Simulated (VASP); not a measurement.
# CaPt3O4 (Pm-3n) in VASP: electric field gradients with r2SCAN

Aim: the electric field gradients of CaPt3O4 with r2SCAN.

Everything below comes from runs of VASP 6.6.1. Logs are shortened: lines on timing, memory, paths and dates and some standing lists are left out, and cuts for length are marked.

### 1 The cell of the first run

Symmetry: Pm-3n, No. 223, cubic system. The conventional cell has a = 5.875 Å, b = 5.875 Å, c = 5.875 Å, α = 90.00°, β = 90.00°, γ = 90.00°. Within 3.4 Å of Ca (site symmetry m-3) lie 8 O at 2.54 Å and 12 Pt at 3.28 Å. Within 2.8 Å of Pt (site symmetry -4m2) lie 4 O at 2.08 Å. Within 2.8 Å of O (site symmetry 32) lie 3 Pt at 2.08 Å and 2 Ca at 2.54 Å.

### 2 Electric field gradients, r2SCAN

File POSCAR:

```
CaPt3O4
1.0
    5.8751530000      0.0000000000      0.0000000000
    0.0000000000      5.8751530000      0.0000000000
    0.0000000000      0.0000000000      5.8751530000
Ca Pt O
2 6 8
Direct
    0.0000000000      0.0000000000      0.0000000000
    0.5000000000      0.5000000000      0.5000000000
    0.0000000000      0.5000000000      0.2500000000
    0.0000000000      0.5000000000      0.7500000000
    0.2500000000      0.0000000000      0.5000000000
    0.5000000000      0.2500000000      0.0000000000
    0.5000000000      0.7500000000      0.0000000000
    0.7500000000      0.0000000000      0.5000000000
    0.2500000000      0.2500000000      0.2500000000
    0.2500000000      0.7500000000      0.2500000000
    0.2500000000      0.2500000000      0.7500000000
    0.2500000000      0.7500000000      0.7500000000
    0.7500000000      0.2500000000      0.2500000000
    0.7500000000      0.2500000000      0.7500000000
    0.7500000000      0.7500000000      0.2500000000
    0.7500000000      0.7500000000      0.7500000000
```

File INCAR.step1:

```
PREC     = Accurate       # precision mode
ENCUT    = 520            # plane-wave cutoff, eV
ISMEAR   = -1             # smearing method
SIGMA    = 0.05           # smearing width, eV
LREAL    = Auto         
LASPH    = True           # aspherical terms in the spheres
NELM     = 100            # most SCF steps
NBANDS   = 78             # bands
GGA      = PE             # functional
ALGO     = Normal         # electronic algorithm
EDIFF    = 1E-4           # SCF threshold, eV
LWAVE    = True           # write WAVECAR
LCHARG   = False          # write CHGCAR
```

File INCAR.step2:

```
PREC     = Accurate       # precision mode
ENCUT    = 520            # plane-wave cutoff, eV
EDIFF    = 1E-8           # SCF threshold, eV
ISMEAR   = -1             # smearing method
SIGMA    = 0.05           # smearing width, eV
LREAL    = Auto         
LASPH    = True           # aspherical terms in the spheres
NELM     = 100            # most SCF steps
ALGO     = Normal         # electronic algorithm
ISIF     = 2              # what is computed and relaxed
LWAVE    = False          # write WAVECAR
LCHARG   = False          # write CHGCAR
METAGGA  = R2SCAN         # meta-GGA
LMIXTAU  = True         
LEFG     = True         
NBANDS   = 78             # bands
ISTART   = 1
```

File KPOINTS:

```
Automatic mesh
0
Gamma
  6 6 6
```

Potentials or basis: VASP PAW PBE potentials, release 64 (Ca_sv, Pt, O).

The run is started by

```console
$ cat potpaw_PBE.64/Ca_sv/POTCAR potpaw_PBE.64/Pt/POTCAR potpaw_PBE.64/O/POTCAR > POTCAR
$ cp INCAR.step1 INCAR
$ mpirun -np 1 vasp_std > vasp.out
$ cp INCAR.step2 INCAR
$ mpirun -np 1 vasp_std > vasp.out
```

OUTCAR:

```text
PREC = Accurate
   ENCUT = 520
   EDIFF = 1E-8
   ISMEAR = -1
   LREAL = Auto
   LASPH = True
   NELM = 100
   ISIF = 2
   METAGGA = R2SCAN
   ISTART = 1

 ion  position               nearest neighbor table
   1  0.000  0.000  0.000-   9 2.54  10 2.54  11 2.54  12 2.54  13 2.54  14 2.54  15 2.54  16 2.54
                             5 3.28   6 3.28   7 3.28   8 3.28   3 3.28   4 3.28   5 3.28   8 3.28
   2  0.500  0.500  0.500-   9 2.54  10 2.54  11 2.54  12 2.54  13 2.54  14 2.54  15 2.54  16 2.54
                             5 3.28   6 3.28   7 3.28   8 3.28   3 3.28   4 3.28   6 3.28   7 3.28
   3  0.000  0.500  0.250-   9 2.08  10 2.08  13 2.08  15 2.08   4 2.94   4 2.94   1 3.28   2 3.28
                             1 3.28   2 3.28
   4  0.000  0.500  0.750-  11 2.08  12 2.08  14 2.08  16 2.08   3 2.94   3 2.94   1 3.28   2 3.28
                             1 3.28   2 3.28
   5  0.250  0.000  0.500-   9 2.08  10 2.08  11 2.08  12 2.08   8 2.94   8 2.94   1 3.28   1 3.28
                             2 3.28   2 3.28
   6  0.500  0.250  0.000-   9 2.08  11 2.08  13 2.08  14 2.08   7 2.94   7 2.94   1 3.28   2 3.28
                             2 3.28   1 3.28
   7  0.500  0.750  0.000-  10 2.08  12 2.08  15 2.08  16 2.08   6 2.94   6 2.94   1 3.28   2 3.28
                             2 3.28   1 3.28
   8  0.750  0.000  0.500-  13 2.08  14 2.08  15 2.08  16 2.08   5 2.94   5 2.94   1 3.28   1 3.28
                             2 3.28   2 3.28
   9  0.250  0.250  0.250-   3 2.08   5 2.08   6 2.08   2 2.54   1 2.54
  10  0.250  0.750  0.250-   3 2.08   5 2.08   7 2.08   2 2.54   1 2.54
  11  0.250  0.250  0.750-   4 2.08   5 2.08   6 2.08   2 2.54   1 2.54
  12  0.250  0.750  0.750-   4 2.08   5 2.08   7 2.08   2 2.54   1 2.54
  13  0.750  0.250  0.250-   3 2.08   6 2.08   8 2.08   2 2.54   1 2.54
  14  0.750  0.250  0.750-   4 2.08   6 2.08   8 2.08   2 2.54   1 2.54
  15  0.750  0.750  0.250-   3 2.08   7 2.08   8 2.08   2 2.54   1 2.54
  16  0.750  0.750  0.750-   4 2.08   7 2.08   8 2.08   2 2.54   1 2.54

  LATTYP: Found a simple cubic cell.
 ALAT       =     5.8751530000

  Lattice vectors:

 A1 = (   5.8751530000,   0.0000000000,   0.0000000000)
 A2 = (   0.0000000000,   5.8751530000,   0.0000000000)
 A3 = (   0.0000000000,   0.0000000000,   5.8751530000)

Analysis of symmetry for initial positions (statically):
=====================================================================
 Subroutine PRICEL returns:
 Original cell was already a primitive cell.

 Routine SETGRP: Setting up the symmetry group for a
 simple cubic supercell.

 Subroutine GETGRP returns: Found 48 space group operations
 (whereof 24 operations were pure point group operations)
 out of a pool of 48 trial point group operations.

The static configuration has the point symmetry T_h .
 The point group associated with its full space group is O_h .

Analysis of symmetry for dynamics (positions and initial velocities):
=====================================================================
 Subroutine PRICEL returns:
 Original cell was already a primitive cell.

 Routine SETGRP: Setting up the symmetry group for a
 simple cubic supercell.

 Subroutine GETGRP returns: Found 48 space group operations
 (whereof 24 operations were pure point group operations)
 out of a pool of 48 trial point group operations.

The dynamic configuration has the point symmetry T_h .
 The point group associated with its full space group is O_h .

 Subroutine INISYM returns: Found 48 space group operations
 (whereof 24 operations are pure point group operations),
 and found     1 'primitive' translations

----------------------------------------------------------------------------------------

                                     Primitive cell

  volume of cell :     202.7951

  direct lattice vectors                    reciprocal lattice vectors
     5.875153000  0.000000000  0.000000000     0.170208333  0.000000000  0.000000000
     0.000000000  5.875153000  0.000000000     0.000000000  0.170208333  0.000000000
     0.000000000  0.000000000  5.875153000     0.000000000  0.000000000  0.170208333

  length of vectors
     5.875153000  5.875153000  5.875153000     0.170208333  0.170208333  0.170208333

  position of ions in fractional coordinates (direct lattice)
     0.000000000  0.000000000  0.000000000
     0.500000000  0.500000000  0.500000000
     0.000000000  0.500000000  0.250000000
     0.000000000  0.500000000  0.750000000
     0.250000000  0.000000000  0.500000000
     0.500000000  0.250000000  0.000000000
[... 8 lines left out ...]
     0.750000000  0.750000000  0.250000000
     0.750000000  0.750000000  0.750000000
[... 90 lines left out ...]
   IBRION =     -1    ionic relax: 0-MD 1-quasi-New 2-CG
   NFREE  =      0    steps in history (QN), initial steepest desc. (CG)
   ISIF   =      2    stress and relaxation
   ISYM   =      2    0-nonsym 1-usesym 2-fastsym
   POTIM  = 0.5000    time-step for ionic-motion
   TEBEG  =    0.0;   TEEND  =   0.0 temperature during run
   PSTRESS=    0.0 pullay stress
   NELECT =     128.0000    total number of electrons
   NUPDOWN=      -1.0000    fix difference up-down
   EMIN   =  10.00;   EMAX   =-10.00  energy-range for DOS
   EFERMI =   0.00;   METHOD = LEGACY
   ISMEAR =    -1;   SIGMA  =   0.05  broadening in eV -4-tet -1-fermi 0-gaus
   EFERMI_NEDOS =   21; number of points for ismear=-14 and -15
   IALGO  =     38    algorithm
   IMIX   =      4    mixing-type and parameters
     AMIX     =   0.40;   BMIX     =  1.00
     AMIX_MAG =   1.60;   BMIX_MAG =  1.00
  volume/ion in A,a.u.               =      12.67        85.53
  Fermi-wavevector in a.u.,A,eV,Ry     =   1.404297  2.653737 26.831371  1.972050
  Thomas-Fermi vector in A             =   2.526873
   LORBIT       =      0    0 simple, 1 ext, 2 COOP (PROOUT), +10 PAW based schemes
   METAGGA = R2SCAN    functional components
   LHFCALC =     F    Hartree Fock is set to
   AEXX    =    0.0000 exact exchange contribution
   IVDW    =     0    specifies the selected vdW correction
   LEPSILON=     F    determine dielectric tensor
   LRPA    =     F    only Hartree local field effects (RPA)
 non-spin polarized calculation
  energy-cutoff  :      520.00
  volume of cell :      202.80
 maximum number of plane-waves:      5520
 NGX is ok and might be reduce to    48
   NGX = 21   NGY = 21   NGZ = 21

 number of electron     127.9999925 magnetization

 Free energy of the ion-electron system (eV)
  ---------------------------------------------------
  ext. energy  EPLUGINS =         0.00000000
  ---------------------------------------------------
  free energy    TOTEN  =      -390.59379765 eV

  energy without entropy =     -390.57786107  energy(sigma->0) =     -390.58582936

 E-fermi :   7.4298     XC(G=0): -12.5955

 val. band max:        7.4107830945   @ k =   0.5000   0.0000   0.0000
 cond. band min:       7.4695225076   @ k =   0.3333   0.0000   0.0000
 fundamental gap:      0.0587394131
 Fermi energy:         7.4298120968

 k-point     1 :       0.0000    0.0000    0.0000
  band No.  band energies     occupation
      1     -35.0075      2.00000
      2     -35.0056      2.00000
      3     -15.4887      2.00000
      4     -15.4887      2.00000
      5     -15.4887      2.00000
      6     -15.2029      2.00000
[... 1569 lines left out ...]
     75      12.3922      0.00000
     76      12.3922      0.00000
 [bands above 76 left out]

------------------------ aborting loop because EDIFF is reached ----------------------------------------

  FORCE on cell =-STRESS in cart. coord.  units (eV):
  Direction    XX          YY          ZZ          XY          YZ          ZX
  --------------------------------------------------------------------------------------
  -------------------------------------------------------------------------------------
  Total       -7.4758757     -7.4758757     -7.4758757      0.0000000      0.0000000     -0.0000000
  in kB      -59.0629466    -59.0629466    -59.0629466      0.0000000      0.0000000     -0.0000000
  external PRESSURE =     -59.0629466 kB  Pullay stress =       0.0000000 kB

 VOLUME and BASIS-vectors are now :
 -----------------------------------------------------------------------------
  energy-cutoff  :      520.00
  volume of cell :      202.80
      direct lattice vectors                 reciprocal lattice vectors
     5.875153000  0.000000000  0.000000000     0.170208333  0.000000000  0.000000000
     0.000000000  5.875153000  0.000000000     0.000000000  0.170208333  0.000000000
     0.000000000  0.000000000  5.875153000     0.000000000  0.000000000  0.170208333

 POSITION                                       TOTAL-FORCE (eV/Angst)
 -----------------------------------------------------------------------------------
      0.00000      0.00000      0.00000        -0.000000     -0.000000      0.000000
      2.93758      2.93758      2.93758        -0.000000     -0.000000      0.000000
      0.00000      2.93758      1.46879        -0.000000      0.000000      0.000000
      0.00000      2.93758      4.40636         0.000000     -0.000000      0.000000
      1.46879      0.00000      2.93758        -0.000000      0.000000      0.000000
      2.93758      1.46879      0.00000        -0.000000     -0.000000     -0.000000
[... 8 lines left out ...]
      4.40636      4.40636      1.46879         0.000000     -0.000000     -0.000000
      4.40636      4.40636      4.40636        -0.000000     -0.000000      0.000000
 -----------------------------------------------------------------------------------
    total drift:                                0.000000     -0.000000      0.000000

  FREE ENERGIE OF THE ION-ELECTRON SYSTEM (eV)
  ---------------------------------------------------
  free  energy   TOTEN  =      -390.5937976454 eV

  energy  without entropy=     -390.5778610728  energy(sigma->0) =     -390.58582936

 Electric field gradients (V/A^2)
---------------------------------------------------------------------
 ion       V_xx      V_yy      V_zz      V_xy      V_xz      V_yz
---------------------------------------------------------------------
   1      -0.000     0.000    -0.000     0.000     0.000     0.000
   2       0.000    -0.000    -0.000    -0.000    -0.000    -0.000
   3      -8.591    -8.591    17.182     0.000    -0.000     0.000
   4      -8.591    -8.591    17.182     0.000     0.000     0.000
   5      17.182    -8.591    -8.591    -0.000     0.000     0.000
   6      -8.591    17.182    -8.591     0.000    -0.000     0.000
[... 8 lines left out ...]
  15      -0.000     0.000     0.000   -71.352    71.352    71.352
  16       0.000     0.000     0.000   -71.352   -71.352   -71.352
---------------------------------------------------------------------

 Electric field gradients after diagonalization (V/A^2)
 (convention: |V_zz| > |V_xx| > |V_yy|)
----------------------------------------------------------------------
 ion       V_xx      V_yy      V_zz     asymmetry (V_yy - V_xx)/ V_zz
----------------------------------------------------------------------
   1      -0.000     0.000    -0.000      -0.823
   2       0.000    -0.000    -0.000       1.460
   3      -8.591    -8.591    17.182       0.000
   4      -8.591    -8.591    17.182       0.000
   5      -8.591    -8.591    17.182       0.000
   6      -8.591    -8.591    17.182       0.000
[... 8 lines left out ...]
  15      71.352    71.352  -142.705       0.000
  16      71.352    71.352  -142.705       0.000
----------------------------------------------------------------------

           NMR quadrupolar parameters

 Cq : quadrupolar parameter    Cq=e*Q*V_zz/h
 eta: asymmetry parameters     (V_yy - V_xx)/ V_zz
 Q  : nuclear electric quadrupole moment in mb (millibarn)
----------------------------------------------------------------------
 ion       Cq(MHz)       eta       Q (mb)
----------------------------------------------------------------------
   1      -0.000      -0.823       1.000
   2      -0.000       1.460       1.000
   3       0.042       0.000       1.000
   4       0.042       0.000       1.000
   5       0.042       0.000       1.000
   6       0.042       0.000       1.000
[... 8 lines left out ...]
  15      -0.345       0.000       1.000
  16      -0.345       0.000       1.000
----------------------------------------------------------------------
```

Wall time 18 min (1 thread of Intel Xeon Platinum 8488C (Sapphire Rapids), shared host); peak memory 0.47 GiB.

Results:

| Item | Value |
| --- | --- |
| Free energy | -390.5938 eV |
| Pressure | -5.9 GPa |
| Band gap on the k mesh | zero (bands 64 and 65 overlap by 0.33 eV) |
| Largest electric field gradient by atom | Ca -0.0, +0.0; Pt +17.2; O -142.7 V/Å² |

Electric field gradients, principal values (V/Å²):
```csv
atom,least,middle,greatest (by size)
1 Ca,0.000,0.000,0.000
2 Ca,0.000,0.000,0.000
3 Pt,-8.591,-8.591,17.182
4 Pt,-8.591,-8.591,17.182
5 Pt,-8.591,-8.591,17.182
6 Pt,-8.591,-8.591,17.182
7 Pt,-8.591,-8.591,17.182
8 Pt,-8.591,-8.591,17.182
9 O,71.352,71.352,-142.705
10 O,71.352,71.352,-142.705
11 O,71.352,71.352,-142.705
12 O,71.352,71.352,-142.705
13 O,71.352,71.352,-142.705
14 O,71.352,71.352,-142.705
15 O,71.352,71.352,-142.705
16 O,71.352,71.352,-142.705
```

Caveat: the cell stands under tension; without QUAD_EFG the Cq values of the log hold for a quadrupole moment of 1 mb, not for the nuclei; the PAW data sets were made with another functional, which shifts forces and pressure a little; spin-orbit coupling is left out, which moves the levels of the heavy elements.

The gap in the log of VASP goes by the Fermi energy; the results here count the filled bands.